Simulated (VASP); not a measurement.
# Mg8I15 (a cell with a defect) in VASP: single point with PBE

Aim: the single point of Mg8I15 (a cell with a defect) with PBE.

Everything below comes from runs of VASP 6.6.1. Logs are shortened: lines on timing, memory, paths and dates and some standing lists are left out, and cuts for length are marked.

### Step 1. The cell of the first run

The cell holds a defect, 23 atoms: a = 8.354 Å, b = 8.354 Å, c = 13.801 Å, α = 90.00°, β = 90.00°, γ = 120.00°.

### Step 2. Single point, PBE

The input, INCAR:

```
PREC = Accurate
ENCUT = 520
EDIFF = 1E-6
ISMEAR = -1
SIGMA = 0.05
LREAL = Auto
LASPH = T
NELM = 60
ALGO = Normal
ISIF = 2
LWAVE = F
LCHARG = F
GGA = PE
NBANDS = 78
```

The input, KPOINTS:

```
regular mesh
0
Gamma
  2 2 1
```

The input, POSCAR:

```
Mg8I15
1.0
    8.3542923900      0.0000002200      0.0000000000
   -4.1771460000      7.2350295500      0.0000000000
    0.0000000000      0.0000000000     13.8014680000
Mg I
8 15
Direct
    0.0029802276      0.0017300550      0.0018019098
   -0.0006321829      0.0000563923      0.4986626060
   -0.0006907629      0.4999241503      0.0027772408
   -0.0008948189      0.4999201420      0.4972395690
    0.4966226081      0.0026133813      0.0022367186
    0.4989830902      0.0000262459      0.4986684750
    0.4971563216      0.4954500691      0.0019865278
    0.4990035005      0.4996651175      0.4986735469
    0.1666392806      0.3324301507      0.3772155252
    0.1652393384      0.3337282795      0.8808799904
    0.3324648173      0.1665745687      0.6195643826
    0.1666258979      0.8349158661      0.3771928464
    0.3314395999      0.6659088113      0.1234727349
    0.1649929986      0.8319081383      0.8808045637
    0.3315498741      0.6661183474      0.6189280734
    0.6641195789      0.3324085738      0.3771904554
    0.8332187767      0.1676628697      0.1234730248
    0.6675528883      0.3341961268      0.8807159499
    0.8328856631      0.1674744807      0.6189159733
    0.6657750556      0.8332470257      0.3784556831
    0.8331341616      0.6661350563      0.1234754883
    0.6654096723      0.8332782626      0.8833880570
    0.8329057374      0.6661675372      0.6189131475
```

Potentials or basis: VASP PAW PBE potentials, release 64 (Mg, I).

The run is started by

```bash
cat potpaw_PBE.64/Mg/POTCAR potpaw_PBE.64/I/POTCAR > POTCAR
mpirun -np 1 vasp_std > vasp.out
```

OUTCAR:

```text
PREC = Accurate
   ENCUT = 520
   EDIFF = 1E-6
   ISMEAR = -1
   LREAL = Auto
   LASPH = T
   NELM = 60
   ISIF = 2
   GGA = PE

 ion  position               nearest neighbor table
   1  0.003  0.002  0.002-  14 2.92  10 2.93  22 2.94  21 2.95  17 2.95
   2  0.999  0.000  0.499-  20 2.93  23 2.93  19 2.93  11 2.93   9 2.93  12 2.93
   3  0.999  0.500  0.003-  13 2.92  17 2.92  21 2.93  18 2.93  14 2.93  10 2.93
   4  0.999  0.500  0.497-  23 2.93  19 2.93  15 2.93  16 2.94   9 2.94  12 2.94
   5  0.497  0.003  0.002-  14 2.93  18 2.93  22 2.95  17 2.95  13 2.96
   6  0.499  0.000  0.499-  20 2.93  19 2.93  11 2.93  15 2.93  12 2.93  16 2.93
   7  0.497  0.495  0.002-  18 2.93  10 2.93  22 2.94  21 2.95  13 2.95
   8  0.499  0.500  0.499-  20 2.93  23 2.93  15 2.93  11 2.93   9 2.93  16 2.93
   9  0.167  0.332  0.377-   2 2.93   8 2.93   4 2.94
  10  0.165  0.334  0.881-   1 2.93   7 2.93   3 2.93
  11  0.332  0.167  0.620-   6 2.93   8 2.93   2 2.93
  12  0.167  0.835  0.377-   6 2.93   2 2.93   4 2.94
  13  0.331  0.666  0.123-   3 2.92   7 2.95   5 2.96
  14  0.165  0.832  0.881-   1 2.92   5 2.93   3 2.93
  15  0.332  0.666  0.619-   8 2.93   6 2.93   4 2.93
  16  0.664  0.332  0.377-   8 2.93   6 2.93   4 2.94
  17  0.833  0.168  0.123-   3 2.92   1 2.95   5 2.95
  18  0.668  0.334  0.881-   7 2.93   5 2.93   3 2.93
  19  0.833  0.167  0.619-   6 2.93   2 2.93   4 2.93
  20  0.666  0.833  0.378-   6 2.93   2 2.93   8 2.93
  21  0.833  0.666  0.123-   3 2.93   1 2.95   7 2.95
  22  0.665  0.833  0.883-   1 2.94   7 2.94   5 2.95
  23  0.833  0.666  0.619-   8 2.93   2 2.93   4 2.93

  LATTYP: Found a hexagonal cell.
 ALAT       =     8.3542923900
 C/A-ratio  =     1.6520211833

  Lattice vectors:

 A1 = (   8.3542923900,   0.0000002200,   0.0000000000)
 A2 = (  -4.1771460000,   7.2350295500,   0.0000000000)
 A3 = (   0.0000000000,   0.0000000000,  13.8014680000)

Analysis of symmetry for initial positions (statically):
=====================================================================
 Subroutine PRICEL returns:
 Original cell was already a primitive cell.

 Routine SETGRP: Setting up the symmetry group for a
 hexagonal supercell.

 Subroutine GETGRP returns: Found  1 space group operations
 (whereof  1 operations were pure point group operations)
 out of a pool of 24 trial point group operations.

The static configuration has the point symmetry C_1 .

Analysis of symmetry for dynamics (positions and initial velocities):
=====================================================================
 Subroutine PRICEL returns:
 Original cell was already a primitive cell.

 Routine SETGRP: Setting up the symmetry group for a
 hexagonal supercell.

 Subroutine GETGRP returns: Found  1 space group operations
 (whereof  1 operations were pure point group operations)
 out of a pool of 24 trial point group operations.

The dynamic configuration has the point symmetry C_1 .

 Subroutine INISYM returns: Found  1 space group operations
 (whereof  1 operations are pure point group operations),
 and found     1 'primitive' translations

----------------------------------------------------------------------------------------

                                     Primitive cell

  volume of cell :     834.2098

  direct lattice vectors                    reciprocal lattice vectors
     8.354292390  0.000000220  0.000000000     0.119698945  0.069108214  0.000000000
    -4.177146000  7.235029550  0.000000000    -0.000000004  0.138216434  0.000000000
     0.000000000  0.000000000 13.801468000     0.000000000  0.000000000  0.072456060

  length of vectors
     8.354292390  8.354292387 13.801468000     0.138216434  0.138216434  0.072456060

  position of ions in fractional coordinates (direct lattice)
     0.002980228  0.001730055  0.001801910
     0.999367817  0.000056392  0.498662606
     0.999309237  0.499924150  0.002777241
     0.999105181  0.499920142  0.497239569
     0.496622608  0.002613381  0.002236719
     0.498983090  0.000026246  0.498668475
[... 15 lines left out ...]
     0.665409672  0.833278263  0.883388057
     0.832905737  0.666167537  0.618913148

  ion indices of the primitive-cell ions
   primitive index   ion index
                 1           1
                 2           2
                 3           3
                 4           4
                 5           5
                 6           6
[... 15 lines left out ...]
                22          22
                23          23

----------------------------------------------------------------------------------------

 KPOINTS: regular mesh

Automatic generation of k-mesh.
 Grid dimensions read from file:
 generate k-points for:    2    2    1

 Generating k-lattice:

  Cartesian coordinates                     Fractional coordinates (reciprocal lattice)
     0.059849472  0.034554107  0.000000000     0.500000000 -0.000000000  0.000000000
    -0.000000002  0.069108217  0.000000000     0.000000000  0.500000000  0.000000000
     0.000000000  0.000000000  0.072456060     0.000000000  0.000000000  1.000000000

  Length of vectors
     0.069108217  0.069108217  0.072456060

  Shift w.r.t. Gamma in fractional coordinates (k-lattice)
     0.000000000  0.000000000  0.000000000

 Subroutine IBZKPT returns following result:
 ===========================================

 Found      4 irreducible k-points:

 Following reciprocal coordinates:
            Coordinates               Weight
  0.000000  0.000000  0.000000      1.000000
  0.500000  0.000000  0.000000      1.000000
  0.000000  0.500000  0.000000      1.000000
  0.500000  0.500000  0.000000      1.000000
   k-points           NKPTS =      4   k-points in BZ     NKDIM =      4   number of bands    NBANDS=     78
   number of dos      NEDOS =    301   number of ions     NIONS =     23
   total plane-waves  NPLWV = 442368
   dimension x,y,z NGX =    64 NGY =   64 NGZ =  108
   dimension x,y,z NGXF=   128 NGYF=  128 NGZF=  216
   ions per type =               8  15
   NGX,Y,Z   is equivalent  to a cutoff of  12.74, 12.74, 13.01 a.u.
   NGXF,Y,Z  is equivalent  to a cutoff of  25.47, 25.47, 26.02 a.u.
 SYSTEM =  unknown system
   PREC   = accura    normal or accurate (medium, high low for compatibility)
   ISTART =      0    job   : 0-new  1-cont  2-samecut
   ICHARG =      2    charge: 1-file 2-atom 10-const
   ISPIN  =      1    spin polarized calculation?
   LNONCOLLINEAR =      F non collinear calculations
   LSORBIT =      F    spin-orbit coupling
   LASPH  =      T    aspherical Exc in radial PAW
   ENCUT  =  520.0 eV  38.22 Ry    6.18 a.u.  15.53 15.53 25.66*2*pi/ulx,y,z
   NELM   =     60;   NELMIN=  2; NELMDL= -5     # of ELM steps
   EDIFF  = 0.1E-05   stopping-criterion for ELM
   LREAL  =      T    real-space projection
   EDIFFG = 0.1E-04   stopping-criterion for IOM
   NSW    =      0    number of steps for IOM
   IBRION =     -1    ionic relax: 0-MD 1-quasi-New 2-CG
   NFREE  =      0    steps in history (QN), initial steepest desc. (CG)
   ISIF   =      2    stress and relaxation
   ISYM   =      2    0-nonsym 1-usesym 2-fastsym
   POTIM  = 0.5000    time-step for ionic-motion
   TEBEG  =    0.0;   TEEND  =   0.0 temperature during run
   PSTRESS=    0.0 pullay stress
   NELECT =     121.0000    total number of electrons
   NUPDOWN=      -1.0000    fix difference up-down
   EMIN   =  10.00;   EMAX   =-10.00  energy-range for DOS
   EFERMI =   0.00;   METHOD = LEGACY
   ISMEAR =    -1;   SIGMA  =   0.05  broadening in eV -4-tet -1-fermi 0-gaus
   EFERMI_NEDOS =   21; number of points for ismear=-14 and -15
   IALGO  =     38    algorithm
   IMIX   =      4    mixing-type and parameters
     AMIX     =   0.40;   BMIX     =  1.00
     AMIX_MAG =   1.60;   BMIX_MAG =  1.00
  volume/ion in A,a.u.               =      36.27       244.76
  Fermi-wavevector in a.u.,A,eV,Ry     =   0.860158  1.625463 10.066565  0.739872
  Thomas-Fermi vector in A             =   1.977621
   LORBIT       =      0    0 simple, 1 ext, 2 COOP (PROOUT), +10 PAW based schemes
   GGA     = PE    functional components
   LHFCALC =     F    Hartree Fock is set to
   AEXX    =    0.0000 exact exchange contribution
   IVDW    =     0    specifies the selected vdW correction
   LEPSILON=     F    determine dielectric tensor
   LRPA    =     F    only Hartree local field effects (RPA)
 non-spin polarized calculation
  energy-cutoff  :      520.00
  volume of cell :      834.21
 maximum number of plane-waves:     22455
 NGX is ok and might be reduce to    64
   NGX = 31   NGY = 31   NGZ = 51

 number of electron     120.9999997 magnetization

 Free energy of the ion-electron system (eV)
  ---------------------------------------------------
  ext. energy  EPLUGINS =         0.00000000
  ---------------------------------------------------
  free energy    TOTEN  =       -56.88059345 eV

  energy without entropy =      -56.83285181  energy(sigma->0) =      -56.85672263

 E-fermi :   4.6283     XC(G=0):  -7.9155

 val. band max:        3.9256339525   @ k =   0.0000   0.0000   0.0000
 cond. band min:       4.6621337766   @ k =   0.5000   0.5000   0.0000
 fundamental gap:      0.7364998240
 Fermi energy:         4.6282773414

 k-point     1 :       0.0000    0.0000    0.0000
  band No.  band energies     occupation
      1     -10.2155      2.00000
      2     -10.0689      2.00000
      3      -9.7364      2.00000
      4      -9.5806      2.00000
      5      -9.5785      2.00000
      6      -9.5695      2.00000
[... 64 lines left out ...]
     71       6.7937      0.00000
     72       7.0313      0.00000

 k-point     2 :       0.5000    0.0000    0.0000
  band No.  band energies     occupation
      1      -9.9649      2.00000
      2      -9.9237      2.00000
      3      -9.8446      2.00000
      4      -9.7968      2.00000
      5      -9.5985      2.00000
      6      -9.5885      2.00000
[... 64 lines left out ...]
     71       7.2833      0.00000
     72       7.3496      0.00000

 k-point     3 :       0.0000    0.5000    0.0000
  band No.  band energies     occupation
      1      -9.9646      2.00000
      2      -9.9239      2.00000
      3      -9.8444      2.00000
      4      -9.7972      2.00000
      5      -9.5977      2.00000
      6      -9.5895      2.00000
[... 64 lines left out ...]
     71       7.2834      0.00000
     72       7.3496      0.00000

 k-point     4 :       0.5000    0.5000    0.0000
  band No.  band energies     occupation
      1      -9.9642      2.00000
      2      -9.9240      2.00000
      3      -9.8442      2.00000
      4      -9.7978      2.00000
      5      -9.5968      2.00000
      6      -9.5905      2.00000
[... 64 lines left out ...]
     71       7.2834      0.00000
     72       7.3497      0.00000
 [bands above 72 left out]

------------------------ aborting loop because EDIFF is reached ----------------------------------------

  FORCE on cell =-STRESS in cart. coord.  units (eV):
  Direction    XX          YY          ZZ          XY          YZ          ZX
  --------------------------------------------------------------------------------------
  -------------------------------------------------------------------------------------
  Total        2.4408747      2.4502721      4.5656834      0.0255871      0.0001480      0.0049432
  in kB        4.6879266      4.7059751      8.7688190      0.0491425      0.0002843      0.0094939
  external PRESSURE =       6.0542403 kB  Pullay stress =       0.0000000 kB

 VOLUME and BASIS-vectors are now :
 -----------------------------------------------------------------------------
  energy-cutoff  :      520.00
  volume of cell :      834.21
      direct lattice vectors                 reciprocal lattice vectors
     8.354292390  0.000000220  0.000000000     0.119698945  0.069108214  0.000000000
    -4.177146000  7.235029550  0.000000000    -0.000000004  0.138216434  0.000000000
     0.000000000  0.000000000 13.801468000     0.000000000  0.000000000  0.072456060

 POSITION                                       TOTAL-FORCE (eV/Angst)
 -----------------------------------------------------------------------------------
      0.01767      0.01252      0.02487        -0.006153     -0.001995     -0.007369
      8.34878      0.00041      6.88228        -0.000254      0.000293      0.001724
      6.26027      3.61697      0.03833         0.000303      0.000314     -0.001817
      6.25858      3.61694      6.86264         0.000315      0.000452      0.001171
      4.13801      0.01891      0.03087         0.005984     -0.003394     -0.007683
      4.16854      0.00019      6.88236         0.000152      0.000216      0.001592
[... 15 lines left out ...]
      2.07830      6.02879     12.19205        -0.002246     -0.001344      0.009791
      4.17566      4.81974      8.54191         0.000603     -0.000479     -0.007890
 -----------------------------------------------------------------------------------
    total drift:                                0.004425     -0.006836      0.001857

  FREE ENERGIE OF THE ION-ELECTRON SYSTEM (eV)
  ---------------------------------------------------
  free  energy   TOTEN  =       -56.8805934489 eV

  energy  without entropy=      -56.8328518077  energy(sigma->0) =      -56.85672263
```

Wall time 8.2 min (1 thread of Intel Xeon Platinum 8488C (Sapphire Rapids), shared host); peak memory 0.87 GiB.

Results:

```
Free energy            : -56.8806 eV
Pressure               : 0.6 GPa
Largest force          : 0.016 eV/Å
Band gap on the k mesh : zero (an odd number of electrons rules out a gap without spin polarisation)
```

Forces on the atoms (eV/Å):
```
Mg  -0.006 -0.002 -0.007
Mg   0.000  0.000  0.002
Mg   0.000  0.000 -0.002
Mg   0.000  0.000  0.001
Mg   0.006 -0.003 -0.008
Mg   0.000  0.000  0.002
Mg  -0.002  0.006 -0.008
Mg   0.000  0.001  0.002
I    0.000 -0.001  0.014
I    0.001  0.001  0.010
I    0.001  0.000 -0.009
I    0.000  0.001  0.014
I    0.000 -0.001 -0.015
I    0.002  0.002  0.010
I   -0.001 -0.001 -0.008
I   -0.001  0.000  0.013
I    0.000  0.003 -0.016
I   -0.002 -0.003  0.010
I    0.002 -0.002 -0.008
I    0.001  0.001  0.016
I    0.001 -0.001 -0.014
I   -0.002 -0.001  0.010
I    0.001  0.000 -0.008
```

Stress tensor (GPa, compression positive):
```
0.47 0.00 0.00
0.00 0.47 0.00
0.00 0.00 0.88
```

Levels at points of the mesh, in eV from the Fermi level:
```tsv
k point	band 56	band 57	band 58	band 59	band 60	band 61	band 62	band 63	band 64	band 65
(0.00, 0.00, 0.00)	-3.10	-3.10	-2.98	-2.98	-2.95	-0.70	0.65	0.66	0.66	0.76
(0.50, 0.00, 0.00)	-3.28	-3.20	-3.17	-3.09	-3.09	0.04	0.66	1.23	1.38	1.46
(0.00, 0.50, 0.00)	-3.28	-3.20	-3.17	-3.09	-3.09	0.03	0.66	1.23	1.38	1.46
(0.50, 0.50, 0.00)	-3.28	-3.20	-3.17	-3.09	-3.09	0.03	0.66	1.23	1.38	1.46
```

Caveat: the k points lie up to 0.46 Å⁻¹ apart, too coarse for converged energies and pressures of a metal; spin-orbit coupling is left out, which moves the levels of the heavy elements; an odd number of electrons without spin polarisation forces a metal; a magnetic or distorted state may lie lower.
